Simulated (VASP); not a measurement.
# Si (P6_3/mmc) in VASP: single point with LDA

Aim: the single point of Si with LDA.

Everything below comes from runs of VASP 6.6.1. Logs are shortened: lines on timing, memory, paths and dates and some standing lists are left out, and cuts for length are marked.

**1. The structure**

It takes space group P6_3/mmc (No. 194, hexagonal). Conventional cell: a = 3.831 Å, b = 3.831 Å, c = 6.333 Å, α = 90.00°, β = 90.00°, γ = 120.00°. Si (site symmetry 3m) is surrounded by 4 Si at 2.35 to 2.37 Å.

This isn't the form of Si at room conditions, which is diamond.

**2. Single point, LDA**

The input, INCAR:

```
PREC = Accurate
ENCUT = 520
EDIFF = 1E-6
ISMEAR = 0
SIGMA = 0.01
LREAL = F
LASPH = T
NELM = 60
ALGO = Normal
ISIF = 2
LWAVE = F
LCHARG = F
NBANDS = 16
LUSENCCL = F
```

The input, KPOINTS:

```
Automatic mesh
0
Gamma
  3 3 2
```

The input, POSCAR:

```
Si
1.0
    3.8313174605      0.0000000000      0.0000000000
   -1.9156587303      3.3180182508      0.0000000000
    0.0000000000      0.0000000000      6.3326220002
Si
4
Direct
    0.3333333333      0.6666666667      0.0630095000
    0.6666666667      0.3333333333      0.5630095000
    0.3333333333      0.6666666667      0.4369905000
    0.6666666667      0.3333333333      0.9369905000
```

Potentials or basis: VASP PAW LDA potentials, release 64 (Si).

Launch:

```sh
$ cat potpaw_LDA.64/Si/POTCAR > POTCAR
$ mpirun -np 1 vasp_std > vasp.out
```

OUTCAR:

```text
PREC = Accurate
   ENCUT = 520
   EDIFF = 1E-6
   ISMEAR = 0
   LREAL = F
   LASPH = T
   NELM = 60
   ISIF = 2

 ion  position               nearest neighbor table
   1  0.333  0.667  0.063-   4 2.35   4 2.35   4 2.35   3 2.37
   2  0.667  0.333  0.563-   3 2.35   3 2.35   3 2.35   4 2.37
   3  0.333  0.667  0.437-   2 2.35   2 2.35   2 2.35   1 2.37
   4  0.667  0.333  0.937-   1 2.35   1 2.35   1 2.35   2 2.37

  LATTYP: Found a hexagonal cell.
 ALAT       =     3.8313174605
 C/A-ratio  =     1.6528575524

  Lattice vectors:

 A1 = (   3.8313174605,   0.0000000000,   0.0000000000)
 A2 = (  -1.9156587303,   3.3180182508,   0.0000000000)
 A3 = (   0.0000000000,   0.0000000000,   6.3326220002)

Analysis of symmetry for initial positions (statically):
=====================================================================
 Subroutine PRICEL returns:
 Original cell was already a primitive cell.

 Routine SETGRP: Setting up the symmetry group for a
 hexagonal supercell.

 Subroutine GETGRP returns: Found 24 space group operations
 (whereof 12 operations were pure point group operations)
 out of a pool of 24 trial point group operations.

The static configuration has the point symmetry D_3d.
 The point group associated with its full space group is D_6h.

Analysis of symmetry for dynamics (positions and initial velocities):
=====================================================================
 Subroutine PRICEL returns:
 Original cell was already a primitive cell.

 Routine SETGRP: Setting up the symmetry group for a
 hexagonal supercell.

 Subroutine GETGRP returns: Found 24 space group operations
 (whereof 12 operations were pure point group operations)
 out of a pool of 24 trial point group operations.

The dynamic configuration has the point symmetry D_3d.
 The point group associated with its full space group is D_6h.

 Subroutine INISYM returns: Found 24 space group operations
 (whereof 12 operations are pure point group operations),
 and found     1 'primitive' translations

----------------------------------------------------------------------------------------

                                     Primitive cell

  volume of cell :      80.5027

  direct lattice vectors                    reciprocal lattice vectors
     3.831317461  0.000000000  0.000000000     0.261006823  0.150692360 -0.000000000
[... 71 lines left out ...]
   EDIFF  = 0.1E-05   stopping-criterion for ELM
   LREAL  =      F    real-space projection
   EDIFFG = 0.1E-04   stopping-criterion for IOM
   NSW    =      0    number of steps for IOM
   IBRION =     -1    ionic relax: 0-MD 1-quasi-New 2-CG
   NFREE  =      0    steps in history (QN), initial steepest desc. (CG)
   ISIF   =      2    stress and relaxation
   ISYM   =      2    0-nonsym 1-usesym 2-fastsym
   POTIM  = 0.5000    time-step for ionic-motion
   TEBEG  =    0.0;   TEEND  =   0.0 temperature during run
   PSTRESS=    0.0 pullay stress
   NELECT =      16.0000    total number of electrons
   NUPDOWN=      -1.0000    fix difference up-down
   EMIN   =  10.00;   EMAX   =-10.00  energy-range for DOS
   EFERMI =   0.00;   METHOD = LEGACY
   ISMEAR =     0;   SIGMA  =   0.01  broadening in eV -4-tet -1-fermi 0-gaus
   EFERMI_NEDOS =   21; number of points for ismear=-14 and -15
   IALGO  =     38    algorithm
   IMIX   =      4    mixing-type and parameters
     AMIX     =   0.40;   BMIX     =  1.00
     AMIX_MAG =   1.60;   BMIX_MAG =  1.00
  volume/ion in A,a.u.               =      20.13       135.81
  Fermi-wavevector in a.u.,A,eV,Ry     =   0.955384  1.805414 12.418837  0.912759
  Thomas-Fermi vector in A             =   2.084217
   LORBIT       =      0    0 simple, 1 ext, 2 COOP (PROOUT), +10 PAW based schemes
   GGA     = CA    functional components
   LHFCALC =     F    Hartree Fock is set to
   AEXX    =    0.0000 exact exchange contribution
   IVDW    =     0    specifies the selected vdW correction
   LEPSILON=     F    determine dielectric tensor
   LRPA    =     F    only Hartree local field effects (RPA)
 non-spin polarized calculation
 Gauss-broadening in eV      SIGMA  =   0.01
  energy-cutoff  :      520.00
  volume of cell :       80.50
 maximum number of plane-waves:      2208
   NGX = 15   NGY = 15   NGZ = 23

 number of electron      15.9999999 magnetization

 Free energy of the ion-electron system (eV)
  ---------------------------------------------------
  ext. energy  EPLUGINS =         0.00000000
  ---------------------------------------------------
  free energy    TOTEN  =       -23.13600452 eV

  energy without entropy =      -23.13600452  energy(sigma->0) =      -23.13600452

 E-fermi :   6.0789     XC(G=0):  -9.5622

 val. band max:        6.0351033954   @ k =   0.0000   0.0000   0.0000
 cond. band min:       6.6208610089   @ k =   0.3333   0.0000   0.0000
 fundamental gap:      0.5857576135
 Fermi energy:         6.0789421643

 k-point     1 :       0.0000    0.0000    0.0000
  band No.  band energies     occupation
      1      -6.1766      2.00000
      2      -3.8814      2.00000
      3      -1.2269      2.00000
      4       4.5136      2.00000
      5       4.5136      2.00000
      6       5.6681      2.00000
[... 91 lines left out ...]
      3      -1.4035      2.00000
      4      -1.4035      2.00000
      5       1.4931      2.00000
      6       1.4931      2.00000
[... 8 lines left out ...]
     15      12.2255      0.00000
     16      12.2255      0.00000

------------------------ aborting loop because EDIFF is reached ----------------------------------------

  FORCE on cell =-STRESS in cart. coord.  units (eV):
  Direction    XX          YY          ZZ          XY          YZ          ZX
  --------------------------------------------------------------------------------------
  -------------------------------------------------------------------------------------
  Total        0.0381420      0.0381420     -1.4130989     -0.0000000     -0.0000000     -0.0000000
  in kB        0.7591081      0.7591081    -28.1237137     -0.0000000     -0.0000000     -0.0000000
  external PRESSURE =      -8.8684992 kB  Pullay stress =       0.0000000 kB

 VOLUME and BASIS-vectors are now :
 -----------------------------------------------------------------------------
  energy-cutoff  :      520.00
  volume of cell :       80.50
      direct lattice vectors                 reciprocal lattice vectors
     3.831317461  0.000000000  0.000000000     0.261006823  0.150692360 -0.000000000
    -1.915658730  3.318018251  0.000000000     0.000000000  0.301384720  0.000000000
     0.000000000  0.000000000  6.332622000     0.000000000 -0.000000000  0.157912473

 POSITION                                       TOTAL-FORCE (eV/Angst)
 -----------------------------------------------------------------------------------
     -0.00000      2.21201      0.39902        -0.000000      0.000000     -0.124397
      1.91566      1.10601      3.56533         0.000000     -0.000000     -0.124397
     -0.00000      2.21201      2.76730        -0.000000      0.000000      0.124397
      1.91566      1.10601      5.93361         0.000000     -0.000000      0.124397
 -----------------------------------------------------------------------------------
    total drift:                               -0.000000      0.000000     -0.000000

  FREE ENERGIE OF THE ION-ELECTRON SYSTEM (eV)
  ---------------------------------------------------
  free  energy   TOTEN  =       -23.1360045234 eV

  energy  without entropy=      -23.1360045234  energy(sigma->0) =      -23.13600452
```

stdout:

```text
[vt-gpu-o5-0:06896] opal_ifinit: socket() failed with errno=97
 Offloading initialized ...    1 GPUs detected
 POSCAR found type information on POSCAR Si
 POSCAR found :  1 types and       4 ions
 scaLAPACK will be used selectively (only on CPU)
 LDA part: xc-table for (Slater(with rela. corr.)+CA(PZ))
 , standard interpolation
 POSCAR, INCAR and KPOINTS ok, starting setup
 FFT: planning ... GRIDC
 FFT: planning ... GRID_SOFT
 FFT: planning ... GRID
 WAVECAR not read
 entering main loop
```

Run time: 3.9 s. Hardware: 1 × NVIDIA H100 80GB with 1 thread of Intel Xeon Platinum 8481C at 2.70GHz (Sapphire Rapids), shared host; peak memory 1.2 GiB.

What came out:

| Item | Value |
| --- | --- |
| Free energy | -23.1360 eV |
| Pressure | -0.9 GPa |
| Largest force | 0.124 eV/Å |
| Band gap on the k mesh | 0.59 eV, indirect (least direct gap 0.89 eV) |

Forces in eV/Å, atoms in the order of the input:
```
Si   0.000  0.000 -0.124
Si   0.000  0.000 -0.124
Si   0.000  0.000  0.124
Si   0.000  0.000  0.124
```

Caveat: the k mesh is coarse (spacing up to 0.63 Å⁻¹), so the values aren't converged; an odd mesh through Γ misses points on the zone boundary, where band edges often lie.
